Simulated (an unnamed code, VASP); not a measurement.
# K2Te in two plane-wave programs, part 2 of 2

Wanted: the spread between two codes on one cell, functional and k mesh. The cell is taken from a series of VASP runs on this material, whose earlier steps may have relaxed, scaled or displaced it; both programs get it as it stands.

VASP 6.6.1 and the unnamed code.

So far. Step 2 (VASP: single point, LDA): The run ends at a pressure of -1.13 GPa. Step 3 (unnamed code: single point, LDA): The run ends at a pressure of -1.17 GPa.

### 7. VASP: band structure, LDA, spin-orbit coupling

Level of this step: LDA, spin-orbit coupling; plane waves and PAW (K_sv, Te) (VASP).

The same cell, functional (in two slightly different forms), mesh and smearing now go to VASP, with its own data sets and cutoff.

The input, INCAR:

```
SYSTEM = K2Te
PREC = Accurate
ENCUT = 400
EDIFF = 1E-06
NELM = 100
ISMEAR = 0
SIGMA = 0.02
LREAL = .FALSE.
ALGO = Normal
GGA = CA
LNONCOLLINEAR = .TRUE.
MAGMOM = 0 0 0 0 0 0 0 0 0
NBANDS = 36
GGA_COMPAT = .FALSE.
LASPH = .TRUE.
LSORBIT = .TRUE.
LORBIT = 11
LWAVE = .FALSE.
LCHARG = .FALSE.
KPAR = 4
ISIF = 2
```

The input, POSCAR:

```
K2Te
1.0
    0.0000000000      4.0760000000      4.0760000000
    4.0760000000      0.0000000000      4.0760000000
    4.0760000000      4.0760000000      0.0000000000
K Te
2 1
Direct
    0.2500000000      0.2500000000      0.2500000000
    0.7500000000      0.7500000000      0.7500000000
    0.0000000000      0.0000000000      0.0000000000
```

The input, KPOINTS:

```
Automatic mesh
0
Gamma
6 6 6
0 0 0
```

The input, KPOINTS_OPT:

```
Line mode
16
Line-mode
Reciprocal
  0.00000000   0.00000000   0.00000000 GAMMA
  0.50000000   0.00000000   0.50000000 X

  0.50000000   0.00000000   0.50000000 X
  0.50000000   0.25000000   0.75000000 W

  0.50000000   0.25000000   0.75000000 W
  0.37500000   0.37500000   0.75000000 K

  0.37500000   0.37500000   0.75000000 K
  0.00000000   0.00000000   0.00000000 GAMMA

  0.00000000   0.00000000   0.00000000 GAMMA
  0.50000000   0.50000000   0.50000000 L

  0.50000000   0.50000000   0.50000000 L
  0.62500000   0.25000000   0.62500000 U

  0.62500000   0.25000000   0.62500000 U
  0.50000000   0.25000000   0.75000000 W

  0.50000000   0.25000000   0.75000000 W
  0.50000000   0.50000000   0.50000000 L

  0.50000000   0.50000000   0.50000000 L
  0.37500000   0.37500000   0.75000000 K

  0.62500000   0.25000000   0.62500000 U
  0.50000000   0.00000000   0.50000000 X
```

Potentials, in the order of the species: K_sv and Te (LDA family, release 64).

Started as:

```sh
mpirun -np 4 vasp_ncl
```

Numbers of over 12 decimals in the logs are rounded to 6 here.

The log of the run:

```text
[... set-up lines as in an earlier step ...]
 entering main loop
       N       E                     dE             d eps       ncg     rms          rms(c)
DAV:   1     0.144716894515E+03    0.14472E+03   -0.86754E+03  1176   0.903E+02
DAV:   2     0.311317823658E+01   -0.14160E+03   -0.13496E+03  1312   0.295E+02
DAV:   3    -0.933487215172E+01   -0.12448E+02   -0.12392E+02  1764   0.697E+01
DAV:   4    -0.997641275419E+01   -0.64154E+00   -0.63848E+00  1828   0.152E+01
[...]
DAV:  13    -0.932393217272E+01   -0.11235E-04   -0.79353E-06  1456   0.139E-02    0.949E-03
DAV:  14    -0.932393627170E+01   -0.40990E-05   -0.34084E-06  1088   0.907E-03    0.455E-03
DAV:  15    -0.932393645923E+01   -0.18753E-06   -0.43478E-07  1068   0.376E-03
   1 F= -.93239365E+01 E0= -.93239365E+01  d E =-.449448E-19  mag=     0.0000    -0.0000    -0.0000
 Start KPOINTS_OPT (optional k-point list driver)
k-point batch [1-16\160]
       N       E                     dE             ncg
DAV:   1    -0.236539347245E+04   -0.58844E+04     1184
DAV:   2    -0.458313694164E+04   -0.22177E+04     1352
DAV:   3    -0.477471413517E+04   -0.19158E+03     1772
DAV:   4    -0.478544258889E+04   -0.10728E+02     1816
DAV:   5    -0.478589670125E+04   -0.45411E+00     1776
DAV:   6    -0.478590209373E+04   -0.53925E-02     1760
DAV:   7    -0.478590227644E+04   -0.18272E-03     1708
DAV:   8    -0.478590228293E+04   -0.64860E-05     1568
DAV:   9    -0.478590228314E+04   -0.20723E-06     1108
[...]
k-point batch [145-160\160]
       N       E                     dE             ncg
DAV:   1    -0.241407174460E+04   -0.10743E+05     1176
DAV:   2    -0.459354909180E+04   -0.21795E+04     1336
DAV:   3    -0.478225187844E+04   -0.18870E+03     1784
DAV:   4    -0.479380093970E+04   -0.11549E+02     1824
DAV:   5    -0.479418916779E+04   -0.38823E+00     1656
DAV:   6    -0.479419577875E+04   -0.66110E-02     1736
DAV:   7    -0.479419602035E+04   -0.24161E-03     1752
DAV:   8    -0.479419602514E+04   -0.47860E-05     1444
DAV:   9    -0.479419602538E+04   -0.24521E-06     1144
```

From OUTCAR (step 7):

```text
  Total       -0.9429975     -0.9429975     -0.9429975      0.0000000      0.0000000     -0.0000000
  in kB      -11.1554893    -11.1554893    -11.1554893      0.0000000      0.0000000     -0.0000000
  external PRESSURE =     -11.1554893 kB  Pullay stress =       0.0000000 kB

 POSITION                                       TOTAL-FORCE (eV/Angst)
 -----------------------------------------------------------------------------------
      2.03800      2.03800      2.03800         0.000000     -0.000000     -0.000000
      6.11400      6.11400      6.11400        -0.000000      0.000000      0.000000
      0.00000      0.00000      0.00000         0.000000     -0.000000     -0.000000
 -----------------------------------------------------------------------------------
    total drift:                                0.000000      0.000000      0.000000

  FREE ENERGIE OF THE ION-ELECTRON SYSTEM (eV)
  ---------------------------------------------------
  free  energy   TOTEN  =        -9.3239364592 eV

  energy  without entropy=       -9.3239364592  energy(sigma->0) =       -9.32393646

 magnetization (x)
# of ion       s       p       d       tot
------------------------------------------
    1       -0.000   0.000   0.000  -0.000
    2       -0.000   0.000   0.000  -0.000
    3        0.000   0.000  -0.000  -0.000
--------------------------------------------------
tot         -0.000   0.000   0.000  -0.000

 magnetization (y)
# of ion       s       p       d       tot
------------------------------------------
    1        0.000   0.000  -0.000   0.000
    2        0.000   0.000  -0.000   0.000
    3       -0.000  -0.000   0.000  -0.000
--------------------------------------------------
tot         -0.000   0.000  -0.000   0.000

 magnetization (z)
# of ion       s       p       d       tot
------------------------------------------
    1       -0.000   0.000   0.000   0.000
    2       -0.000   0.000   0.000   0.000
    3        0.000  -0.000  -0.000  -0.000
--------------------------------------------------
tot         -0.000   0.000   0.000   0.000

[... 1 part as in an earlier step ...]

[... 2 further parts left out ...]
[key lines of the parts left out:]
E-fermi :  -0.0727
```

The run ends at a pressure of -1.12 GPa.

### 8. Differences

What differs besides the data sets and the points named for the pairs above, as far as they apply: spin-orbit coupling enters by fully relativistic files in the unnamed code and inside the spheres in VASP; the data sets hold 34 valence electrons in the unnamed code (fully relativistic PAW (standard-fr) files) and 24 in VASP. Total energies have different zeros and are not compared.

Compared:

```
                     quantity  unnamed  VASP  difference
               pressure (GPa)   -1.16  -1.12       -0.04
gap over the path points (eV)   1.750  1.765      -0.015
```

Levels at points of the path, from each program's valence-band top (eV; 8 filled, then empty):

```
k (reciprocal lattice)                                                                        unnamed                                                                           VASP
     0.000 0.000 0.000  -8.83 -8.83 -0.73 -0.73 -0.07 -0.07 -0.07 -0.07 1.75 1.75 4.64 4.64 4.64 4.64  -8.79 -8.79 -0.71 -0.71 -0.07 -0.07 -0.07 -0.07 1.76 1.76 4.63 4.63 4.63 4.63
     0.167 0.000 0.167  -8.79 -8.79 -0.84 -0.84 -0.26 -0.26 -0.06 -0.06 2.47 2.47 4.33 4.33 4.82 4.82  -8.74 -8.74 -0.82 -0.82 -0.26 -0.26 -0.06 -0.06 2.49 2.49 4.33 4.33 4.81 4.81
     0.333 0.000 0.333  -8.70 -8.70 -1.07 -1.07 -0.36 -0.36 -0.04 -0.04 3.05 3.05 4.33 4.33 4.55 4.55  -8.66 -8.66 -1.05 -1.05 -0.35 -0.35 -0.04 -0.04 3.06 3.06 4.33 4.33 4.56 4.56
     0.500 0.000 0.500  -8.66 -8.66 -1.16 -1.16 -0.37 -0.37 -0.03 -0.03 2.77 2.77 3.92 3.92 5.63 5.63  -8.62 -8.62 -1.14 -1.14 -0.36 -0.36 -0.03 -0.03 2.77 2.77 3.92 3.92 5.63 5.63
     0.500 0.083 0.583  -8.66 -8.66 -1.12 -1.12 -0.39 -0.39 -0.07 -0.07 2.84 2.84 4.02 4.02 5.56 5.56  -8.62 -8.62 -1.11 -1.11 -0.38 -0.38 -0.07 -0.07 2.84 2.84 4.02 4.02 5.56 5.56
     0.500 0.183 0.683  -8.66 -8.66 -1.02 -1.02 -0.47 -0.47 -0.15 -0.15 3.02 3.02 4.36 4.36 5.05 5.05  -8.62 -8.62 -1.00 -1.00 -0.46 -0.46 -0.15 -0.15 3.02 3.02 4.36 4.36 5.05 5.05
     0.500 0.250 0.750  -8.66 -8.66 -0.99 -0.99 -0.50 -0.50 -0.17 -0.17 3.08 3.08 4.64 4.64 4.72 4.72  -8.62 -8.62 -0.97 -0.97 -0.50 -0.50 -0.17 -0.17 3.08 3.08 4.64 4.64 4.72 4.72
     0.450 0.300 0.750  -8.66 -8.66 -1.00 -1.00 -0.48 -0.48 -0.15 -0.15 3.07 3.07 4.41 4.41 4.97 4.97  -8.62 -8.62 -0.98 -0.98 -0.48 -0.48 -0.15 -0.15 3.07 3.07 4.41 4.41 4.97 4.97
     0.408 0.342 0.750  -8.66 -8.66 -1.02 -1.02 -0.47 -0.47 -0.13 -0.13 3.06 3.06 4.26 4.26 5.24 5.24  -8.62 -8.62 -1.01 -1.01 -0.47 -0.47 -0.12 -0.12 3.07 3.07 4.26 4.26 5.24 5.24
     0.350 0.350 0.700  -8.66 -8.66 -1.00 -1.00 -0.49 -0.49 -0.12 -0.12 3.17 3.17 4.27 4.27 5.24 5.24  -8.62 -8.62 -0.98 -0.98 -0.49 -0.49 -0.12 -0.12 3.18 3.18 4.27 4.27 5.24 5.24
```

Among the levels compared at these points, filled levels agree within 44 meV and empty ones within 15 meV. The unnamed code's pressure holds a Pulay correction of 0.01 GPa; VASP's holds none.

### 9. What the set-up changes

Further runs change the set-up of one program: the unnamed code's method, potentials or start, or VASP's data sets, cutoff or form of LDA. The table gives the unnamed code less VASP for each quantity, since a change that brings one quantity closer may part another.

```
                              run  pressure (GPa)  gap over the path points (eV)
                         as above          -0.045                         -0.015
The unnamed code's all-electron LAPW method          -0.043                         -0.015
```

The further unnamed-code run took 93 s on 2 threads of Arm Neoverse N1, shared host.

### 10. The unnamed code: band structure, LDA

Levels along a path test the potential and the projectors away from the mesh points.

The cell is taken from a series of VASP runs on this material, whose earlier steps may have relaxed, scaled or displaced it; both programs get it as it stands.

The input, input.yaml:

```yaml
crystal:
  lattice:
    - [0.0, 4.076, 4.076]
    - [4.076, 0.0, 4.076]
    - [4.076, 4.076, 0.0]
  atoms:
    - { symbol: K, position: [0.25, 0.25, 0.25] }
    - { symbol: K, position: [0.75, 0.75, 0.75] }
    - { symbol: Te, position: [0.0, 0.0, 0.0] }
hamiltonian:
  xc: lda
  pseudopotentials: { kind: paw }
kpoints:
  mp_grid: { grid: [6, 6, 6] }
  band_path:
    path:
      - [0.0, 0.0, 0.0]
      - [0.16667, 0.0, 0.16667]
      - [0.33333, 0.0, 0.33333]
      - [0.5, 0.0, 0.5]
      - [0.5, 0.08333, 0.58333]
      - [0.5, 0.18333, 0.68333]
      - [0.5, 0.25, 0.75]
      - [0.45, 0.3, 0.75]
      - [0.40833, 0.34167, 0.75]
      - [0.35, 0.35, 0.7]
      - [0.275, 0.275, 0.55]
      - [0.225, 0.225, 0.45]
      - [0.075, 0.075, 0.15]
      - [0.03333, 0.03333, 0.03333]
      - [0.23333, 0.23333, 0.23333]
      - [0.4, 0.4, 0.4]
      - [0.51667, 0.46667, 0.51667]
      - [0.55833, 0.38333, 0.55833]
      - [0.60833, 0.28333, 0.60833]
      - [0.60833, 0.25, 0.64167]
      - [0.55833, 0.25, 0.69167]
      - [0.51667, 0.25, 0.73333]
      - [0.5, 0.3, 0.7]
      - [0.5, 0.38333, 0.61667]
      - [0.5, 0.48333, 0.51667]
      - [0.475, 0.475, 0.55]
      - [0.425, 0.425, 0.65]
      - [0.38333, 0.38333, 0.73333]
      - [0.59167, 0.18333, 0.59167]
      - [0.55, 0.1, 0.55]
      - [0.5, 0.0, 0.5]
    npoints: 1
scf:
  occupations: { method: gaussian, width: 0.02 }
  n_extra_bands: 7
output:
  forces: true
  stress: true
  eigenvalues: true
```

Started as:

```sh
dft run input.yaml --threads 2 --pin off --max-ram 4608MiB --backend cpu --events-out ev --progress --plain --runs-dir out
```

The log of the run:

```text
[...]
Crystal: 3 atoms, lattice volume = 135.436 Å³
Basis set: ecut = 420 eV, 2685 PW (Γ)
Bands: 24, of which v1, the nominal top of the filled ones, is band 17 counted from 1 (16 counted from 0)
Symmetry: 48 space group operations
[...]
k-points: 16 of 216
[...]
k-point 0: bands = [... 13 lower, -6.3441, 2.2345, 2.2345, 2.2345, 4.2556, 7.1467, 7.1467, 8.6830, ... 3 higher]
  k-point 1: bands = [... 13 lower, -6.3105, 1.9720, 2.2494, 2.2494, 4.8035, 7.1254, 7.1254, 8.2832, ... 3 higher]
  k-point 2: bands = [... 13 lower, -6.2439, 1.6512, 2.2787, 2.2787, 5.6804, 7.1342, 7.1342, 7.3300, ... 3 higher]
  k-point 15: bands = [... 13 lower, -6.1720, 1.6482, 2.0428, 2.2480, 5.4967, 6.7976, 7.6503, 7.9836, ... 3 higher]
[key lines of the parts left out:]
SCF converged after 6 iterations
Free energy (F): -9822.786669 eV
Fermi energy:    3.274489 eV
P = ⅓ Tr σ = -1.1736 GPa (-11.736 kbar)
```

Elapsed: 4.7 s, on 2 threads of Arm Neoverse N1, shared host; peak memory 0.35 GiB; 8.8 s of CPU time.

### 11. VASP: band structure, LDA

The same cell, functional (in two slightly different forms), mesh and smearing now go to VASP, with its own data sets and cutoff.

The input, INCAR:

```
SYSTEM = K2Te
PREC = Accurate
ENCUT = 400
EDIFF = 1E-06
NELM = 100
ISMEAR = 0
SIGMA = 0.02
LREAL = .FALSE.
ALGO = Normal
GGA = CA
NBANDS = 25
LORBIT = 11
LWAVE = .FALSE.
LCHARG = .FALSE.
KPAR = 4
ISIF = 2
```

POSCAR is that of step 7.

KPOINTS is that of step 7.

KPOINTS_OPT is that of step 7.

Started as:

```sh
mpirun -np 4 vasp_std
```

The log of the run:

```text
[... set-up lines as in an earlier step ...]
 entering main loop
       N       E                     dE             d eps       ncg     rms          rms(c)
DAV:   1     0.131100953437E+03    0.13110E+03   -0.87184E+03   800   0.645E+02
DAV:   2     0.192106744883E+00   -0.13091E+03   -0.12696E+03   950   0.226E+02
DAV:   3    -0.960318049402E+01   -0.97953E+01   -0.97466E+01  1552   0.429E+01
DAV:   4    -0.987998461913E+01   -0.27680E+00   -0.27662E+00  1144   0.692E+00
[...]
DAV:  13    -0.921716372426E+01   -0.36774E-05   -0.22678E-05   927   0.122E-02    0.864E-03
DAV:  14    -0.921716195877E+01    0.17655E-05   -0.10526E-05   886   0.858E-03    0.744E-03
DAV:  15    -0.921716197370E+01   -0.14925E-07   -0.86165E-07   768   0.328E-03
   1 F= -.92171620E+01 E0= -.92171620E+01  d E =-.342497E-42
 Start KPOINTS_OPT (optional k-point list driver)
k-point batch [1-16\160]
       N       E                     dE             ncg
DAV:   1    -0.262964506201E+04   -0.71954E+04      808
DAV:   2    -0.462771157898E+04   -0.19981E+04      950
DAV:   3    -0.477987375536E+04   -0.15216E+03     1576
DAV:   4    -0.478419635893E+04   -0.43226E+01     1120
DAV:   5    -0.478445539353E+04   -0.25903E+00     1359
DAV:   6    -0.478445763993E+04   -0.22464E-02     1104
DAV:   7    -0.478445770903E+04   -0.69096E-04     1359
DAV:   8    -0.478445771100E+04   -0.19723E-05     1088
DAV:   9    -0.478445771106E+04   -0.64245E-07      920
[...]
k-point batch [145-160\160]
       N       E                     dE             ncg
DAV:   1    -0.264204690940E+04   -0.11234E+05      800
DAV:   2    -0.463422400136E+04   -0.19922E+04      946
DAV:   3    -0.478854432599E+04   -0.15432E+03     1567
DAV:   4    -0.479259447465E+04   -0.40501E+01     1144
DAV:   5    -0.479275377256E+04   -0.15930E+00     1328
DAV:   6    -0.479275607178E+04   -0.22992E-02     1168
DAV:   7    -0.479275612214E+04   -0.50357E-04     1328
DAV:   8    -0.479275612300E+04   -0.85347E-06     1104
```

Hardware: 4 MPI ranks of Intel Xeon 6975P-C (Granite Rapids), shared host.

OUTCAR, selected parts (step 11):

```text
  Total       -0.9602749     -0.9602749     -0.9602749     -0.0000000     -0.0000000     -0.0000000
  in kB      -11.3598774    -11.3598774    -11.3598774     -0.0000000     -0.0000000     -0.0000000
  external PRESSURE =     -11.3598774 kB  Pullay stress =       0.0000000 kB

 POSITION                                       TOTAL-FORCE (eV/Angst)
 -----------------------------------------------------------------------------------
      2.03800      2.03800      2.03800        -0.000000      0.000000      0.000000
      6.11400      6.11400      6.11400         0.000000     -0.000000     -0.000000
      0.00000      0.00000      0.00000        -0.000000     -0.000000      0.000000
 -----------------------------------------------------------------------------------
    total drift:                                0.000000     -0.000000      0.000000

  FREE ENERGIE OF THE ION-ELECTRON SYSTEM (eV)
  ---------------------------------------------------
  free  energy   TOTEN  =        -9.2171619737 eV

  energy  without entropy=       -9.2171619737  energy(sigma->0) =       -9.21716197

[... 1 part as in an earlier step ...]

[... 2 further parts left out ...]
[key lines of the parts left out:]
E-fermi :  -0.2087
```

The run ends at a pressure of -1.14 GPa.

### 12. Comparison

Both answers:

```
                     quantity  unnamed  VASP  difference
               pressure (GPa)   -1.17  -1.14       -0.04
gap over the path points (eV)   1.962  1.973      -0.011
```

Levels at points of the path, from each program's valence-band top (eV; 4 filled, then empty):

```
k (reciprocal lattice)                                 unnamed                                    VASP
     0.000 0.000 0.000  -8.64 -0.06 -0.06 -0.06 1.96 4.85 4.85  -8.59 -0.06 -0.06 -0.06 1.97 4.84 4.84
     0.167 0.000 0.167  -8.59 -0.37 -0.05 -0.05 2.68 4.55 5.03  -8.54 -0.37 -0.05 -0.05 2.69 4.54 5.02
     0.333 0.000 0.333  -8.51 -0.72 -0.03 -0.03 3.27 4.54 4.76  -8.46 -0.72 -0.03 -0.03 3.26 4.53 4.77
     0.500 0.000 0.500  -8.46 -0.82 -0.02 -0.02 2.98 4.13 5.85  -8.41 -0.82 -0.02 -0.02 2.98 4.13 5.84
     0.500 0.083 0.583  -8.46 -0.78 -0.09 -0.03 3.05 4.23 5.78  -8.41 -0.78 -0.09 -0.03 3.05 4.22 5.77
     0.500 0.183 0.683  -8.46 -0.61 -0.29 -0.05 3.23 4.58 5.26  -8.41 -0.61 -0.29 -0.05 3.23 4.57 5.26
     0.500 0.250 0.750  -8.46 -0.46 -0.46 -0.05 3.29 4.90 4.90  -8.41 -0.46 -0.46 -0.05 3.29 4.89 4.89
     0.450 0.300 0.750  -8.47 -0.56 -0.35 -0.04 3.29 4.63 5.19  -8.42 -0.56 -0.35 -0.04 3.28 4.62 5.18
     0.408 0.342 0.750  -8.47 -0.61 -0.30 -0.02 3.28 4.48 5.45  -8.42 -0.62 -0.30 -0.02 3.28 4.47 5.45
     0.350 0.350 0.700  -8.47 -0.55 -0.37 -0.01 3.39 4.49 5.47  -8.42 -0.56 -0.37 -0.01 3.39 4.48 5.47
```

Among the levels compared at these points, filled levels agree within 50 meV and empty ones within 14 meV. The unnamed code's pressure holds a Pulay correction of 0.01 GPa; VASP's holds none.

### 13. Other set-ups

Further runs change the set-up of one program: the unnamed code's method, potentials or start, or VASP's data sets, cutoff or form of LDA. The table gives the unnamed code less VASP for each quantity, since a change that brings one quantity closer may part another.

```
                              run  pressure (GPa)  gap over the path points (eV)
                         as above          -0.038                         -0.011
The unnamed code's all-electron LAPW method          -0.036                         -0.010
```

The further unnamed-code run took 11 s on 2 threads of Arm Neoverse N1, shared host.

### 14. Outcome

- difference in gap on the k mesh (single point, LDA): -0.011 eV
- difference in gap over the path points (band structure, LDA, spin-orbit coupling): -0.015 eV
- difference in gap over the path points (band structure, LDA): -0.011 eV

In words: The difference in gap over the path points is -0.015 eV (band structure, LDA, spin-orbit coupling), within the 0.08 eV picked in this series as the mark of a large difference. For single point, LDA, no further run moves any of the tabulated differences by more than a quarter of its size. For band structure, LDA, spin-orbit coupling, no further run moves any of the tabulated differences by more than a quarter of its size. For band structure, LDA, no further run moves any of the tabulated differences by more than a quarter of its size. 2 further runs of this series are not shown here. How closely two codes agree says nothing of how well the functional describes the real material.

[Lines on the potential files, build, host, timing and source positions are cut from VASP's logs without a mark.]

[Logs are printed without paths, hosts, clocks, repeated set-up lines and the standing remarks that a program may print on its own settings, such as how far it seeks lower states.]

[Hosts, paths, dates, database ids (printed as entryN), source tags and the programs' standing remarks are cut or masked in the printed files.]
